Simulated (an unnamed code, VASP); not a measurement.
**Cu3N: VASP beside the unnamed code**

Wanted: the spread between two codes on one cell, functional and k mesh.

Method: plane waves, with VASP 6.6.1 beside it; relaxation of cell and atoms at PBEsol, in the unnamed code.

### 1. Set-up

Symmetry: Pm-3m, No. 221, cubic system. The conventional cell has a = 3.772 Å, b = 3.772 Å, c = 3.772 Å, α = 90.00°, β = 90.00°, γ = 90.00°. Cu has 2 N at 1.89 Å nearest. Nearest to N lie 6 Cu at 1.89 Å. Farther neighbours and most contacts between anions are not listed.

### 2. The unnamed code: relaxation of cell and atoms, PBEsol

The unnamed code runs on its default PAW (the set named soft_2) files.

The relaxed volume is the usual yardstick between codes: its relative difference is about their pressure difference at one cell divided by the bulk modulus.

input.yaml

```yaml
crystal:
  lattice:
    - [3.771756683, 0.0, 0.0]
    - [0.0, 3.771756683, 0.0]
    - [0.0, 0.0, 3.771756683]
  atoms:
    - { symbol: Cu, position: [0.0, 0.0, 0.5] }
    - { symbol: Cu, position: [0.0, 0.5, 0.0] }
    - { symbol: Cu, position: [0.5, 0.0, 0.0] }
    - { symbol: "N", position: [0.0, 0.0, 0.0] }
hamiltonian:
  xc: pbesol
  pseudopotentials: { kind: paw }
kpoints:
  mp_grid: { grid: [8, 8, 8] }
scf:
  occupations: { method: gaussian, width: 0.03 }
relax:
  f_tol: 0.01
  max_steps: 60
  cell: { stress_tol: 0.05 }
output:
  forces: true
  stress: true
```

Launch:

```sh
dft run input.yaml --threads 4 --pin off --max-ram 9216MiB --backend cpu --events-out ev --progress --plain --runs-dir out
```

Numbers of over 12 decimals in the logs are rounded to 6 here.

The program printed:

```text
Engine: dft, aarch64-unknown-linux-gnu
Pseudopotentials: kind: paw
Pseudopotential: Cu, paw, valence charge 19, recommended cutoff 420 eV (normal), Cu.paw
Pseudopotential: N, paw, valence charge 5, recommended cutoff 420 eV (normal), N.paw
Functional definition: PBEsol
  exchange = pbesol_x
  correlation = pbesol_c
Crystal: 4 atoms, lattice volume = 53.658 Å³
Basis set: ecut = 420 eV, 1021 PW (Γ), exchange–correlation on 54×54×54 points (8 copies of the dense FFT grid, shifted against one another)
Bands: 38, of which v1, the nominal top of the filled ones, is band 31 counted from 1 (30 counted from 0)
Symmetry: 48 space group operations
Space group: Pm-3m (ITA 221), of the structure as read, at distance tolerance 3.8e-5 Å
k-points: 35 of 512
Non-local potential: Cu, projectors of the file, l = 0: 3, l = 1: 2, l = 2: 3, l = 3: 1
Non-local potential: N, projectors of the file, l = 0: 2, l = 1: 2, l = 2: 1
PAW form: soft (Blöchl's): semilocal exchange-correlation on the pseudo side does not see the compensation charge
PAW frozen core: Cu, regenerated for the run's functional, and the local potential with it (the file was generated under x = pbe(κ = 0.804, μ = 0.219515), c = pbe(β = 0.066725))
PAW frozen core: N, regenerated for the run's functional, and the local potential with it (the file was generated under x = pbe(κ = 0.804, μ = 0.219515), c = pbe(β = 0.066725))
PAW one-centre angular grid: Cu, 590 points (default); XC on 64 Gauss nodes
PAW one-centre angular grid: N, 110 points (default); XC on 64 Gauss nodes
Initial density: superposition of atomic densities (neutral atoms: chi_scale 0, normalization atom), corrected by the library's trained network
Initial wavefunctions: pseudopotential atomic-orbital guess
Functional: x = pbesol(κ = 0.804, μ = 0.123457), c = pbesol(β = 0.046)
SCF iter   1: F=—  HF=-20143.685990 eV  |F-HF|=—  |Δ(HF+E_count)|=         —  Δρ=1.38e-2  dr2=7.08e-2  ethr=1.77e-3  ⟨swp⟩=6.0  Hψ=4701  notcnv=0  defer=2
preconditioner: auto → Resta (q_TF=auto, 2.795 Å⁻¹)  ε∞=11.1  [insulator: Δε(μ)=0.059 eV  Ē_g=9.823 eV  σ=0.030 eV  W_gap=0.83  n_scr=18 (ndim 8)  ℏωp=31.2 eV  f_vac=0.114  D(μ)=0.48/eV (n_scr^D=0)  ε∞_Penn≈11.1]
SCF iter   2: F=—  HF=-20143.676572 eV  |F-HF|=—  |Δ(HF+E_count)|=   9.42e-3  Δρ=8.51e-3  dr2=2.24e-2  ethr=1.14e-4  ⟨swp⟩=2.5  Hψ=2442  notcnv=0  defer=70
SCF iter   3: F=—  HF=-20143.669432 eV  |F-HF|=—  |Δ(HF+E_count)|=   7.14e-3  Δρ=2.30e-3  dr2=2.18e-3  ethr=3.61e-5  ⟨swp⟩=2.3  Hψ=2104  notcnv=0  defer=70
SCF iter   4: F=—  HF=-20143.669103 eV  |F-HF|=—  |Δ(HF+E_count)|=   3.30e-4  Δρ=6.66e-4  dr2=2.29e-4  ethr=3.52e-6  ⟨swp⟩=2.3  Hψ=1825  notcnv=0  defer=70
SCF iter   5: F=—  HF=-20143.669082 eV  |F-HF|=—  |Δ(HF+E_count)|=   2.09e-5  Δρ=2.06e-4  dr2=1.98e-5  ethr=3.70e-7  ⟨swp⟩=2.0  Hψ=1598  notcnv=0  defer=70
SCF iter   6: F=—  HF=-20143.669094 eV  |F-HF|=—  |Δ(HF+E_count)|=   1.27e-5  Δρ=5.21e-5  dr2=1.73e-6  ethr=3.19e-8  ⟨swp⟩=2.0  Hψ=1853  notcnv=0  defer=70
SCF iter   7: F=—  HF=-20143.669094 eV  |F-HF|=—  |Δ(HF+E_count)|=   2.20e-7  Δρ=3.05e-5  dr2=4.86e-7  ethr=2.80e-9  ⟨swp⟩=2.0  Hψ=1344  notcnv=0  defer=70
SCF iter   8: F=-20143.669094 eV  HF=-20143.669094 eV  |F-HF|=1.31e-8  |Δ(HF+E_count)|=   2.56e-8  Δρ=5.12e-6  dr2=1.46e-8  ethr=1.61e-10  ⟨swp⟩=3.0  Hψ=4979  notcnv=0
SCF 1 converged in 8 iterations: F = -20143.669094 eV  dr2 = 1.46e-8
  greatest PAW one-centre occupation: 1.000 electrons in one spin orbital (limit 2), on the Cu atom at site 2 (counted from 0), in its partial waves of l = 0
relax step   1: F+E_penalty+E_count = -20143.66909406 eV  Δ(F+E_penalty+E_count) = +0.000e0 eV  max|allowed force component| = 1.930e-28 eV/Å  Δτ_max = 0.0000 Å  P = -0.631 GPa  Ω = 53.658 Å³  (8 SCF iters, dr2 threshold 1.00e-7 eV, accepted)
[...]
relax step   2: F+E_penalty+E_count = -20143.66960130 eV  Δ(F+E_penalty+E_count) = -5.072e-4 eV  max|allowed force component| = 1.367e-29 eV/Å  Δτ_max = 0.0000 Å  P = -0.364 GPa  Ω = 53.549 Å³  energy of the carried Pulay correction = +1.708e-4 eV  (5 SCF iters, dr2 threshold 4.00e-7 eV, accepted)
[...]
relax step   3: F+E_penalty+E_count = -20143.67000085 eV  Δ(F+E_penalty+E_count) = -3.995e-4 eV  max|allowed force component| = 2.691e-29 eV/Å  Δτ_max = 0.0000 Å  P = -0.001 GPa  Ω = 53.403 Å³  energy of the carried Pulay correction = +4.025e-4 eV  (6 SCF iters, dr2 threshold 3.31e-7 eV, accepted)
[...]
relax step   4: F+E_penalty+E_count = -20143.66961205 eV  Δ(F+E_penalty+E_count) = +3.888e-4 eV  max|allowed force component| = 6.294e-29 eV/Å  Δτ_max = 0.0000 Å  P = -0.008 GPa  Ω = 53.403 Å³  stress off target by 8.33e-3 GPa  SCF on the basis re-selected at this cell (its energy is not comparable with the rows above)  (8 SCF iters)
basis re-selected at this cell: Δ(F+E_penalty+E_count) = +3.888e-4 eV, ΔP = -0.007 GPa vs the last step (what re-selecting the basis moved, of the pressure what is left beyond the Pulay correction that the steps carried, after the strain that the cell walked since its last selection, with what the two solves' SCF thresholds leave and, on support functions, any second-order correction that the steps lacked; it is no m [...]
SCF converged after 8 iterations
Free energy (F): -20143.669612 eV
Harris-Foulkes:  -20143.669612 eV  (|F-HF|=3.64e-12)
Internal energy: -20143.669428 eV  (E = F + TS)
E sigma→0 (E₀):  -20143.669520 eV
Entropy (-TS):   -0.000184 eV (-0.046 meV/atom)
Fermi energy:    11.690529 eV
--- Per-component energies (eV) ---
  E_band       = -1364.808238
  E_kinetic    = 1029.387790
  E_local      = -15263.201827  (includes V_loc(G=0)·N_el)
  E_nonlocal   = 1230.905533
  E_hartree    = 6717.946933
  E_xc         = -323.594383
  E_vxc        = -418.241805  (∫ρ·V_xc dr)
  E_paw        = -5008.368171  (= ΣΔE_a)
  E_vpaw       = -1379.552378  (= ΣTr[D̂ρ^β])
  E_aug_tail   = 0.000598  (compensation charges beyond the density's cutoff)
  E_ewald      = -8527.392605
  E_core_change = 0.646705  (= ΣΔE_core)
  E_smearing   = -0.000184  (= −TS)
  E_closure    = -0.000000  (closes the sum)
  Σ components = -20143.669612   (vs F -20143.669612, Δ=0.00e0)
--- Forces (eV/Å), atoms counted from 1 ---
  atom   1  Cu     0.00000000     0.00000000     0.00000000
  atom   2  Cu     0.00000000     0.00000000    -0.00000000
  atom   3  Cu     0.00000000     0.00000000     0.00000000
  atom   4  N      0.00000000    -0.00000000     0.00000000
  max |Σ_I F_I| component: 8.48e-29 eV/Å
--- Stress (GPa, compression-positive) ---
       -0.008328       0.000000       0.000000
        0.000000      -0.008328       0.000000
        0.000000      -0.000000      -0.008328
  P = ⅓ Tr σ = -0.0083 GPa (-0.083 kbar)
--- Relaxed structure (3 steps of the walk, 3 accepted, 1 SCFs on fresh bases) ---
  F+E_penalty+E_count = -20143.66961205 eV   max|allowed force component| = 6.294e-29 eV/Å   (the final SCF, on the basis selected at the relaxed cell)
  cell:  # Å, volume = 53.4029 Å³
    - [3.765779, 0, 0]
    - [0, 3.765779, 0]
    - [0, 0, 3.765779]
  atoms:
    - { symbol: Cu, position: [0, 0, 0.500000] }
    - { symbol: Cu, position: [0, 0.500000, 0] }
    - { symbol: Cu, position: [0.500000, 0, 0] }
    - { symbol: N, position: [0, 0, 0] }
```

Elapsed: 3.8 s, on 4 threads of Arm Neoverse V2, shared host; peak memory 0.33 GiB.

### 3. VASP: relaxation of cell and atoms, PBEsol

The same cell, functional, mesh and smearing now go to VASP, with its own data sets and cutoff.

Lines of VASP's logs that name or quote its potential files are left out.

INCAR

```
SYSTEM = Cu3N
PREC = Accurate
ENCUT = 520
EDIFF = 1E-07
NELM = 100
ISMEAR = 0
SIGMA = 0.03
LREAL = .FALSE.
ALGO = Normal
GGA = PS
NBANDS = 25
LASPH = .TRUE.
LORBIT = 11
LWAVE = .FALSE.
LCHARG = .FALSE.
KPAR = 4
IBRION = 2
NSW = 50
ISIF = 3
EDIFFG = -0.005
```

POSCAR

```
Cu3N
1.0
    3.7717566830      0.0000000000      0.0000000000
    0.0000000000      3.7717566830      0.0000000000
    0.0000000000      0.0000000000      3.7717566830
Cu N
3 1
Direct
    0.0000000000      0.0000000000      0.5000000000
    0.0000000000      0.5000000000      0.0000000000
    0.5000000000      0.0000000000      0.0000000000
    0.0000000000      0.0000000000      0.0000000000
```

KPOINTS

```
Automatic mesh
0
Gamma
8 8 8
0 0 0
```

PAW data sets: Cu and N (PBE family, release 64).

Launch:

```sh
mpirun -np 4 vasp_std
```

The program printed:

```text
[banner, memory and clock lines left out]
running    4 mpi-ranks, on    1 nodes
 distrk:  each k-point on    1 cores,    4 groups
 distr:  one band on    1 cores,    1 groups

 POSCAR found type information on POSCAR CuN
 POSCAR found :  2 types and       4 ions
|                                                                             |
|               ----> ADVICE to this user running VASP <----                  |
|                                                                             |
|     You enforced a specific xc type in the INCAR file but a different       |
|     [... a line on the potential file left out ...]
|     I HOPE YOU KNOW WHAT YOU ARE DOING!                                     |
|                                                                             |

 LDA part: xc-table for (Slater+PW92), standard interpolation
 POSCAR, INCAR and KPOINTS ok, starting setup
 FFT: planning ... GRIDC
 FFT: planning ... GRID_SOFT
 FFT: planning ... GRID
 WAVECAR not read
 entering main loop
       N       E                     dE             d eps       ncg     rms          rms(c)
DAV:   1     0.292986345375E+03    0.29299E+03   -0.17716E+04  1758   0.242E+03
DAV:   2     0.856936215688E+01   -0.28442E+03   -0.27446E+03  1752   0.390E+02
DAV:   3    -0.242583394787E+02   -0.32828E+02   -0.31751E+02  2419   0.162E+02
DAV:   4    -0.253864765775E+02   -0.11281E+01   -0.11202E+01  2533   0.326E+01
DAV:   5    -0.253955884856E+02   -0.91119E-02   -0.91090E-02  2477   0.304E+00    0.166E+01
DAV:   6    -0.231236779020E+02    0.22719E+01   -0.47058E+01  2268   0.155E+02    0.107E+01
DAV:   7    -0.204475264950E+02    0.26762E+01   -0.11342E+01  2119   0.846E+01    0.259E+00
DAV:   8    -0.204679025006E+02   -0.20376E-01   -0.79439E-01  2400   0.738E+00    0.146E+00
DAV:   9    -0.204380124724E+02    0.29890E-01   -0.39053E-02  2343   0.284E+00    0.334E-01
DAV:  10    -0.204368885732E+02    0.11239E-02   -0.12001E-02  2373   0.188E+00    0.136E-01
DAV:  11    -0.204365765163E+02    0.31206E-03   -0.18921E-03  2688   0.812E-01    0.514E-02
DAV:  12    -0.204365244829E+02    0.52033E-04   -0.25988E-04  2797   0.184E-01    0.162E-02
DAV:  13    -0.204365272504E+02   -0.27675E-05   -0.37731E-05  2249   0.523E-02    0.714E-03
DAV:  14    -0.204365269288E+02    0.32155E-06   -0.27092E-06  2259   0.173E-02    0.293E-03
DAV:  15    -0.204365267056E+02    0.22323E-06   -0.11742E-06  2616   0.198E-02    0.183E-03
DAV:  16    -0.204365267272E+02   -0.21611E-07   -0.54620E-08   978   0.337E-03
   1 F= -.20436527E+02 E0= -.20436479E+02  d E =-.204365E+02
 curvature:   0.00 expect dE= 0.000E+00 dE for cont linesearch  0.000E+00
 trial: gam= 0.00000 g(F)=  0.000E+00 g(S)=  0.995E-05 ort = 0.000E+00 (trialstep = 0.100E+01)
 search vector abs. value=  0.995E-05
 reached required accuracy - stopping structural energy minimisation
```

From OUTCAR (step 3):

```text
ion  position               nearest neighbor table
   1  0.000  0.000  0.500-   4 1.89   4 1.89   2 2.67   2 2.67   3 2.67   3 2.67   2 2.67   2 2.67
                             3 2.67   3 2.67
   2  0.000  0.500  0.000-   4 1.89   4 1.89   1 2.67   1 2.67   1 2.67   3 2.67   3 2.67   1 2.67
                             3 2.67   3 2.67
   3  0.500  0.000  0.000-   4 1.89   4 1.89   1 2.67   1 2.67   2 2.67   1 2.67   2 2.67   2 2.67
                             1 2.67   2 2.67
   4  0.000  0.000  0.000-   1 1.89   2 1.89   3 1.89   1 1.89   2 1.89   3 1.89

  LATTYP: Found a simple cubic cell.
 ALAT       =     3.7717566830

 Subroutine GETGRP returns: Found 48 space group operations
 (whereof 48 operations were pure point group operations)

The static configuration has the point symmetry O_h .

 Found     35 irreducible k-points:

   k-points           NKPTS =     35   k-points in BZ     NKDIM =     35   number of bands    NBANDS=     25

   dimension x,y,z NGX =    28 NGY =   28 NGZ =   28
   dimension x,y,z NGXF=    56 NGYF=   56 NGZF=   56

   ENCUT  =  520.0 eV  38.22 Ry    6.18 a.u.   7.01  7.01  7.01*2*pi/ulx,y,z

   NELECT =      38.0000    total number of electrons

 k-points in reciprocal lattice and weights: Automatic mesh
   0.00000000  0.00000000  0.00000000       0.002
   0.12500000  0.00000000  0.00000000       0.012
   0.25000000  0.00000000  0.00000000       0.012
   0.37500000  0.00000000  0.00000000       0.012
   0.50000000  0.00000000  0.00000000       0.006
   0.12500000  0.12500000  0.00000000       0.023
   0.25000000  0.12500000  0.00000000       0.047
   0.37500000  0.12500000  0.00000000       0.047
   0.50000000  0.12500000  0.00000000       0.023
[...]
0.50000000  0.50000000  0.37500000       0.012
   0.50000000  0.50000000  0.50000000       0.002

 average (electrostatic) potential at core
       1 -66.0196       2 -66.0196       3 -66.0196       4 -64.8291

 E-fermi :   5.1523

 k-point     1 :       0.0000    0.0000    0.0000
  band No.  band energies     occupation
    ...
     15       2.6705      2.00000
     16       3.2218      2.00000
     17       3.2218      2.00000
     18       3.2218      2.00000
     19       3.2656      2.00000
     20       6.2058      0.00000
     21      10.5058      0.00000
     22      10.5058      0.00000
     23      11.7392      0.00000
     24      11.7392      0.00000
    ...

 k-point     2 :       0.1250    0.0000    0.0000
  band No.  band energies     occupation
    ...
     15       2.6720      2.00000
     16       3.2219      2.00000
     17       3.2249      2.00000
     18       3.2674      2.00000
     19       3.2674      2.00000
     20       6.3819      0.00000
     21       9.7357      0.00000
     22      10.6016      0.00000
     23      11.8161      0.00000
     24      11.8161      0.00000
    ...

 k-point     3 :       0.2500    0.0000    0.0000
  band No.  band energies     occupation
    ...
     15       2.7913      2.00000
     16       3.1083      2.00000
     17       3.2221      2.00000
     18       3.4009      2.00000
     19       3.4009      2.00000
     20       6.7062      0.00000
     21       8.8724      0.00000
     22      10.9026      0.00000
     23      12.0150      0.00000
     24      12.0150      0.00000
    ...

  Total       -0.0165827     -0.0165827     -0.0165827      0.0000000      0.0000000      0.0000000
  in kB       -0.4951478     -0.4951478     -0.4951478      0.0000000      0.0000000      0.0000000
  external PRESSURE =      -0.4951478 kB  Pullay stress =       0.0000000 kB

  energy-cutoff  :      520.00
  volume of cell :       53.66
      direct lattice vectors                 reciprocal lattice vectors
     3.771756683  0.000000000  0.000000000     0.265128449  0.000000000  0.000000000
     0.000000000  3.771756683  0.000000000     0.000000000  0.265128449  0.000000000
     0.000000000  0.000000000  3.771756683     0.000000000  0.000000000  0.265128449

 POSITION                                       TOTAL-FORCE (eV/Angst)
 -----------------------------------------------------------------------------------
      0.00000      0.00000      1.88588         0.000000      0.000000      0.000000
      0.00000      1.88588      0.00000         0.000000      0.000000      0.000000
      1.88588      0.00000      0.00000         0.000000      0.000000      0.000000
      0.00000      0.00000      0.00000         0.000000      0.000000      0.000000
 -----------------------------------------------------------------------------------
    total drift:                                0.000000      0.000000     -0.000000

  FREE ENERGIE OF THE ION-ELECTRON SYSTEM (eV)
  ---------------------------------------------------
  free  energy   TOTEN  =       -20.4365267272 eV

  energy  without entropy=      -20.4364322564  energy(sigma->0) =      -20.43647949

 reached required accuracy - stopping structural energy minimisation

 total charge
# of ion       s       p       d       tot
------------------------------------------
    1        0.438   0.410   9.225  10.072
    2        0.438   0.410   9.225  10.072
    3        0.438   0.410   9.225  10.072
    4        1.196   2.532   0.000   3.728
--------------------------------------------------
tot          2.509   3.763  27.674  33.945

[... 3 further parts left out ...]
```

CONTCAR:

```
Cu3N
   1.00000000000000
     3.7717566830000000    0.0000000000000000    0.0000000000000000
     0.0000000000000000    3.7717566830000000    0.0000000000000000
     0.0000000000000000    0.0000000000000000    3.7717566830000000
  Cu              N
     3     1
Direct
     0.0000000000000000    0.0000000000000000    0.5000000000000000
     0.0000000000000000    0.5000000000000000    0.0000000000000000
     0.5000000000000000    0.0000000000000000    0.0000000000000000
     0.0000000000000000    0.0000000000000000    0.0000000000000000
```

This run has no spin polarisation, although Cu can carry a moment. The gap is under twice the smearing width, so the edge states are partly filled and the run can't tell a small gap from a semimetal. The run keeps the 48 symmetry operations of its start, so it cannot find a distortion of lower symmetry.

### 4. Comparison

Known differences besides the PAW data sets themselves: both relaxations stop at a tolerance, which leaves soft axes loose, and VASP keeps its plane-wave basis; the data sets hold 62 valence electrons in the unnamed code (default PAW (the set named soft_2) files) and 38 in VASP; the cutoff is 420 eV in the unnamed code and 520 eV in VASP; the unnamed code makes its cores anew for this functional, VASP keeps those of its PBE data sets; the unnamed code adds a Pulay correction to the stress that steers its cell, VASP none. Total energies have different zeros and are not compared.

Both answers:

| quantity | unnamed code | VASP | difference |
| --- | --- | --- | --- |
| volume (Å³) | 53.40 | 53.66 | -0.47 % |
| edge a after relaxation, in the typed setting (Å) | 3.766 | 3.772 | -0.16 % |

The walks stopped with -0.01 GPa left in the unnamed code and -0.05 GPa in VASP; each walk ends within a tolerance, so the volume difference is uncertain by about these residues over the bulk modulus, most in soft cells.

### 5. Outcome

```json
{
  "difference in volume (relaxation of cell and atoms, PBEsol)": "-0.47 %"
}
```

In words: The difference in volume is -0.47 % (relaxation of cell and atoms, PBEsol), within the 1.2 % picked in this series as the mark of a large difference, as far as the stopping tolerances let one tell. How closely two codes agree says nothing of how well the functional describes the real material.

[Lines on the potential files, build, host, timing and source positions are cut from VASP's logs without a mark.]

[Logs are printed without paths, hosts, clocks, repeated set-up lines and the standing remarks that a program may print on its own settings, such as how far it seeks lower states.]

[Hosts, paths, dates, database ids (printed as entryN), source tags and the programs' standing remarks are cut or masked in the printed files.]
